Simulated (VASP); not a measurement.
# LaMg3 (Pm-3m) in VASP: notebook

LaMg3 is run at these levels: PBEsol; tasks: single point.

Everything below comes from runs of VASP 6.6.1. Logs are shortened: lines on timing, memory, paths and dates and some standing lists are left out, and cuts for length are marked.

### 1 The cell of the first run

Symmetry: Pm-3m, No. 221, cubic system. The conventional cell has a = 4.060 Å, b = 4.060 Å, c = 4.060 Å, α = 90.00°, β = 90.00°, γ = 90.00°. Within 3.8 Å of La (site symmetry m-3m) lie 12 Mg at 2.87 Å. Within 3.8 Å of Mg (site symmetry 4/mmm) lie 4 La at 2.87 Å and 8 Mg at 2.87 Å.

### 2 Single point, PBEsol

INCAR reads:

```
SYSTEM = LaMg3
PREC = Accurate ; ENCUT = 520
EDIFF = 1E-7 ; ISMEAR = -1
SIGMA = 0.15 ; LREAL = .FALSE.
LASPH = .TRUE. ; NELM = 60
ALGO = Normal ; ISIF = 2
LWAVE = .FALSE. ; LCHARG = .TRUE.
GGA = PS ; LELF = .TRUE.
LVHAR = .TRUE. ; NBANDS = 16
```

KPOINTS reads:

```
regular mesh
0
G
  5 5 5
  0 0 0
```

POSCAR reads:

```
LaMg3
1.0
    4.0599652416      0.0000000000      0.0000000000
    0.0000000000      4.0599652416      0.0000000000
    0.0000000000      0.0000000000      4.0599652416
La Mg
1 3
Direct
    0.0000000000      0.0000000000      0.0000000000
    0.5000000000      0.5000000000      0.0000000000
    0.5000000000      0.0000000000      0.5000000000
    0.0000000000      0.5000000000      0.5000000000
```

Potentials or basis: VASP PAW PBE potentials, release 64 (La, Mg).

On the command line:

```bash
$ cat potpaw_PBE.64/La/POTCAR potpaw_PBE.64/Mg/POTCAR > POTCAR
$ mpirun -np 1 vasp_std > vasp.out
```

OUTCAR:

```text
SYSTEM = LaMg3
   PREC = Accurate
   ENCUT = 520
   EDIFF = 1E-7
   ISMEAR = -1
   LREAL = .FALSE.
   LASPH = .TRUE.
   NELM = 60
   ISIF = 2
   GGA = PS

 ion  position               nearest neighbor table
   1  0.000  0.000  0.000-   2 2.87   3 2.87   4 2.87   3 2.87   4 2.87   2 2.87   4 2.87   4 2.87
                             2 2.87   3 2.87   3 2.87   2 2.87
   2  0.500  0.500  0.000-   1 2.87   3 2.87   4 2.87   3 2.87   4 2.87   1 2.87   3 2.87   3 2.87
                             1 2.87   4 2.87   4 2.87   1 2.87
   3  0.500  0.000  0.500-   1 2.87   2 2.87   4 2.87   1 2.87   2 2.87   2 2.87   4 2.87   2 2.87
                             1 2.87   4 2.87   1 2.87   4 2.87
   4  0.000  0.500  0.500-   1 2.87   2 2.87   3 2.87   1 2.87   2 2.87   1 2.87   3 2.87   1 2.87
                             2 2.87   3 2.87   2 2.87   3 2.87

  LATTYP: Found a simple cubic cell.
 ALAT       =     4.0599652416

  Lattice vectors:

 A1 = (   4.0599652416,   0.0000000000,   0.0000000000)
 A2 = (   0.0000000000,   4.0599652416,   0.0000000000)
 A3 = (   0.0000000000,   0.0000000000,   4.0599652416)

Analysis of symmetry for initial positions (statically):
=====================================================================
 Subroutine PRICEL returns:
 Original cell was already a primitive cell.

 Routine SETGRP: Setting up the symmetry group for a
 simple cubic supercell.

 Subroutine GETGRP returns: Found 48 space group operations
 (whereof 48 operations were pure point group operations)
 out of a pool of 48 trial point group operations.

The static configuration has the point symmetry O_h .

Analysis of symmetry for dynamics (positions and initial velocities):
=====================================================================
 Subroutine PRICEL returns:
 Original cell was already a primitive cell.

 Routine SETGRP: Setting up the symmetry group for a
 simple cubic supercell.

 Subroutine GETGRP returns: Found 48 space group operations
 (whereof 48 operations were pure point group operations)
 out of a pool of 48 trial point group operations.

The dynamic configuration has the point symmetry O_h .

 Subroutine INISYM returns: Found 48 space group operations
 (whereof 48 operations are pure point group operations),
 and found     1 'primitive' translations

----------------------------------------------------------------------------------------

                                     Primitive cell

  volume of cell :      66.9217

  direct lattice vectors                    reciprocal lattice vectors
     4.059965242  0.000000000  0.000000000     0.246307527  0.000000000  0.000000000
     0.000000000  4.059965242  0.000000000     0.000000000  0.246307527  0.000000000
     0.000000000  0.000000000  4.059965242     0.000000000  0.000000000  0.246307527

  length of vectors
     4.059965242  4.059965242  4.059965242     0.246307527  0.246307527  0.246307527

  position of ions in fractional coordinates (direct lattice)
     0.000000000  0.000000000  0.000000000
     0.500000000  0.500000000  0.000000000
     0.500000000  0.000000000  0.500000000
     0.000000000  0.500000000  0.500000000

  ion indices of the primitive-cell ions
   primitive index   ion index
                 1           1
                 2           2
                 3           3
                 4           4

----------------------------------------------------------------------------------------

 KPOINTS: regular mesh

Automatic generation of k-mesh.
 Grid dimensions read from file:
 generate k-points for:    5    5    5

 Generating k-lattice:

  Cartesian coordinates                     Fractional coordinates (reciprocal lattice)
     0.049261505  0.000000000  0.000000000     0.200000000  0.000000000  0.000000000
     0.000000000  0.049261505  0.000000000     0.000000000  0.200000000  0.000000000
     0.000000000  0.000000000  0.049261505     0.000000000  0.000000000  0.200000000

  Length of vectors
     0.049261505  0.049261505  0.049261505

  Shift w.r.t. Gamma in fractional coordinates (k-lattice)
     0.000000000  0.000000000  0.000000000

 Subroutine IBZKPT returns following result:
 ===========================================

 Found     10 irreducible k-points:

 Following reciprocal coordinates:
            Coordinates               Weight
  0.000000  0.000000  0.000000      1.000000
  0.200000  0.000000  0.000000      6.000000
  0.400000  0.000000  0.000000      6.000000
  0.200000  0.200000  0.000000     12.000000
  0.400000  0.200000  0.000000     24.000000
  0.400000  0.400000  0.000000     12.000000
  0.200000  0.200000  0.200000      8.000000
  0.400000  0.200000  0.200000     24.000000
  0.400000  0.400000  0.200000     24.000000
  0.400000  0.400000  0.400000      8.000000
   k-points           NKPTS =     10   k-points in BZ     NKDIM =     10   number of bands    NBANDS=     16
   number of dos      NEDOS =    301   number of ions     NIONS =      4
   total plane-waves  NPLWV =  27000
   dimension x,y,z NGX =    30 NGY =   30 NGZ =   30
   dimension x,y,z NGXF=    60 NGYF=   60 NGZF=   60
   ions per type =               1   3
   NGX,Y,Z   is equivalent  to a cutoff of  12.28, 12.28, 12.28 a.u.
   NGXF,Y,Z  is equivalent  to a cutoff of  24.57, 24.57, 24.57 a.u.
 SYSTEM =  LaMg3
   PREC   = accura    normal or accurate (medium, high low for compatibility)
   ISTART =      0    job   : 0-new  1-cont  2-samecut
   ICHARG =      2    charge: 1-file 2-atom 10-const
   ISPIN  =      1    spin polarized calculation?
   LNONCOLLINEAR =      F non collinear calculations
   LSORBIT =      F    spin-orbit coupling
   LASPH  =      T    aspherical Exc in radial PAW
   ENCUT  =  520.0 eV  38.22 Ry    6.18 a.u.   7.55  7.55  7.55*2*pi/ulx,y,z
   NELM   =     60;   NELMIN=  2; NELMDL= -5     # of ELM steps
   EDIFF  = 0.1E-06   stopping-criterion for ELM
   LREAL  =      F    real-space projection
   EDIFFG = 0.1E-05   stopping-criterion for IOM
   NSW    =      0    number of steps for IOM
   IBRION =     -1    ionic relax: 0-MD 1-quasi-New 2-CG
   NFREE  =      0    steps in history (QN), initial steepest desc. (CG)
   ISIF   =      2    stress and relaxation
   ISYM   =      2    0-nonsym 1-usesym 2-fastsym
   POTIM  = 0.5000    time-step for ionic-motion
   TEBEG  =    0.0;   TEEND  =   0.0 temperature during run
   PSTRESS=    0.0 pullay stress
   NELECT =      17.0000    total number of electrons
   NUPDOWN=      -1.0000    fix difference up-down
   EMIN   =  10.00;   EMAX   =-10.00  energy-range for DOS
   EFERMI =   0.00;   METHOD = LEGACY
   ISMEAR =    -1;   SIGMA  =   0.15  broadening in eV -4-tet -1-fermi 0-gaus
   EFERMI_NEDOS =   21; number of points for ismear=-14 and -15
   IALGO  =     38    algorithm
   IMIX   =      4    mixing-type and parameters
     AMIX     =   0.40;   BMIX     =  1.00
     AMIX_MAG =   1.60;   BMIX_MAG =  1.00
  volume/ion in A,a.u.               =      16.73       112.90
  Fermi-wavevector in a.u.,A,eV,Ry     =   1.036817  1.959300 14.626123  1.074990
  Thomas-Fermi vector in A             =   2.171226
   LORBIT       =      0    0 simple, 1 ext, 2 COOP (PROOUT), +10 PAW based schemes
   GGA     = PS    functional components
   LHFCALC =     F    Hartree Fock is set to
   AEXX    =    0.0000 exact exchange contribution
   IVDW    =     0    specifies the selected vdW correction
   LEPSILON=     F    determine dielectric tensor
   LRPA    =     F    only Hartree local field effects (RPA)
 non-spin polarized calculation
  energy-cutoff  :      520.00
  volume of cell :       66.92
 maximum number of plane-waves:      1815
 NGX is ok and might be reduce to    30
   NGX = 15   NGY = 15   NGZ = 15

 number of electron      17.0000001 magnetization

 Free energy of the ion-electron system (eV)
  ---------------------------------------------------
  ext. energy  EPLUGINS =         0.00000000
  ---------------------------------------------------
  free energy    TOTEN  =        -7.07462649 eV

  energy without entropy =       -6.90768410  energy(sigma->0) =       -6.99115530

 E-fermi :   7.7661     XC(G=0): -10.6747

 val. band max:        7.6460753013   @ k =   0.2000   0.2000   0.2000
 cond. band min:       7.8817431978   @ k =   0.4000   0.4000   0.0000
 fundamental gap:      0.2356678965
 Fermi energy:         7.7661329211

 k-point     1 :       0.0000    0.0000    0.0000
  band No.  band energies     occupation
      1     -23.9751      2.00000
      2      -7.8839      2.00000
      3      -7.8839      2.00000
      4      -7.8839      2.00000
      5       0.9439      2.00000
      6       5.6246      2.00000
[... 8 lines left out ...]
     15      10.4329      0.00000
     16      10.4329      0.00000

 k-point     2 :       0.2000    0.0000    0.0000
  band No.  band energies     occupation
      1     -23.9613      2.00000
      2      -8.1205      2.00000
      3      -7.8679      2.00000
      4      -7.8679      2.00000
      5       1.4823      2.00000
      6       5.7257      2.00000
[... 8 lines left out ...]
     15      10.8656      0.00000
     16      10.8657      0.00000

 k-point     3 :       0.4000    0.0000    0.0000
  band No.  band energies     occupation
      1     -23.9388      2.00000
      2      -8.4691      2.00000
      3      -7.8417      2.00000
      4      -7.8417      2.00000
      5       2.7845      2.00000
      6       4.4740      2.00000
[... 8 lines left out ...]
     15      10.7694      0.00000
     16      11.0696      0.00000
[... 96 lines left out ...]
 k-point     9 :       0.4000    0.4000    0.2000
  band No.  band energies     occupation
      1     -23.8959      2.00000
      2      -8.3369      2.00000
      3      -8.3227      2.00000
      4      -7.9877      2.00000
      5       3.3482      2.00000
      6       5.4174      2.00000
[... 8 lines left out ...]
     15      10.9759      0.00000
     16      10.9908      0.00000

 k-point    10 :       0.4000    0.4000    0.4000
  band No.  band energies     occupation
      1     -23.8785      2.00000
      2      -8.2831      2.00000
      3      -8.2648      2.00000
      4      -8.2648      2.00000
      5       3.9415      2.00000
      6       4.9443      2.00000
[... 8 lines left out ...]
     15      11.0717      0.00000
     16      11.0848      0.00000

------------------------ aborting loop because EDIFF is reached ----------------------------------------

  FORCE on cell =-STRESS in cart. coord.  units (eV):
  Direction    XX          YY          ZZ          XY          YZ          ZX
  --------------------------------------------------------------------------------------
  -------------------------------------------------------------------------------------
  Total       16.8641796     16.8641796     16.8641796      0.0000000     -0.0000000     -0.0000000
  in kB      403.7465770    403.7465770    403.7465770      0.0000000     -0.0000000     -0.0000000
  external PRESSURE =     403.7465770 kB  Pullay stress =       0.0000000 kB

 VOLUME and BASIS-vectors are now :
 -----------------------------------------------------------------------------
  energy-cutoff  :      520.00
  volume of cell :       66.92
      direct lattice vectors                 reciprocal lattice vectors
     4.059965242  0.000000000  0.000000000     0.246307527  0.000000000  0.000000000
     0.000000000  4.059965242  0.000000000     0.000000000  0.246307527  0.000000000
     0.000000000  0.000000000  4.059965242     0.000000000  0.000000000  0.246307527

 POSITION                                       TOTAL-FORCE (eV/Angst)
 -----------------------------------------------------------------------------------
      0.00000      0.00000      0.00000         0.000000      0.000000      0.000000
      2.02998      2.02998      0.00000         0.000000      0.000000      0.000000
      2.02998      0.00000      2.02998         0.000000      0.000000      0.000000
      0.00000      2.02998      2.02998         0.000000      0.000000      0.000000
 -----------------------------------------------------------------------------------
    total drift:                               -0.000000     -0.000000      0.000000

  FREE ENERGIE OF THE ION-ELECTRON SYSTEM (eV)
  ---------------------------------------------------
  free  energy   TOTEN  =        -7.0746264943 eV

  energy  without entropy=       -6.9076840990  energy(sigma->0) =       -6.99115530
```

It took 9.8 s on 1 thread of Intel Xeon 6975P-C (Granite Rapids), shared host; peak memory 0.18 GiB.

Results:

```yaml
Free_energy: -7.0746 eV
Pressure: 40.4 GPa
Band_gap_on_the_k_mesh: zero (an odd number of electrons rules out a gap without spin polarisation)
```

Caveat: the cell stands under pressure; the PAW data sets were made with another functional, which shifts forces and pressure a little; spin-orbit coupling is left out, which moves the levels of the heavy elements.

### 3 Single point, PBEsol

This run uses another cell than the first one, of 18.02 Å³/atom.

INCAR reads:

```
PREC     = Accurate       # precision mode
ENCUT    = 520            # plane-wave cutoff, eV
EDIFF    = 1E-6           # SCF threshold, eV
ISMEAR   = -1             # smearing method
SIGMA    = 0.15           # smearing width, eV
LREAL    = False          # projectors in reciprocal space
LASPH    = True           # aspherical terms in the spheres
NELM     = 80             # most SCF steps
ALGO     = Normal         # electronic algorithm
ISIF     = 2              # what is computed and relaxed
LWAVE    = False          # write WAVECAR
LCHARG   = False          # write CHGCAR
GGA      = PS             # functional
NBANDS   = 16             # bands
```

KPOINTS reads:

```
Automatic mesh
0
Gamma
  5 5 5
```

POSCAR reads:

```
LaMg3
1.0
    4.1616531667      0.0000000000      0.0000000000
    0.0000000000      4.1616531667      0.0000000000
    0.0000000000      0.0000000000      4.1616531667
La Mg
1 3
Direct
    0.0000000000      0.0000000000      0.0000000000
    0.5000000000      0.5000000000      0.0000000000
    0.5000000000      0.0000000000      0.5000000000
    0.0000000000      0.5000000000      0.5000000000
```

Potentials or basis: VASP PAW PBE potentials, release 64 (La, Mg).

On the command line:

```bash
$ cat potpaw_PBE.64/La/POTCAR potpaw_PBE.64/Mg/POTCAR > POTCAR
$ mpirun -np 1 vasp_std > vasp.out
```

It took 8.7 s on 1 thread of Intel Xeon 6975P-C (Granite Rapids), shared host; peak memory 0.18 GiB.

It converged, with:

| Property | Result |
| --- | --- |
| Free energy | -8.2034 eV |
| Pressure | 30.3 GPa |
| Band gap on the k mesh | zero (an odd number of electrons rules out a gap without spin polarisation) |

Levels at points of the mesh, in eV from the Fermi level:
| k point | band 4 | band 5 | band 6 | band 7 | band 8 | band 9 | band 10 | band 11 | band 12 | band 13 |
| --- | --- | --- | --- | --- | --- | --- | --- | --- | --- | --- |
| (0.00, 0.00, 0.00) | -15.70 | -6.66 | -1.95 | -1.95 | 1.20 | 1.20 | 1.20 | 2.06 | 2.06 | 2.06 |

Caveat: the cell stands under pressure; the PAW data sets were made with another functional, which shifts forces and pressure a little; spin-orbit coupling is left out, which moves the levels of the heavy elements.
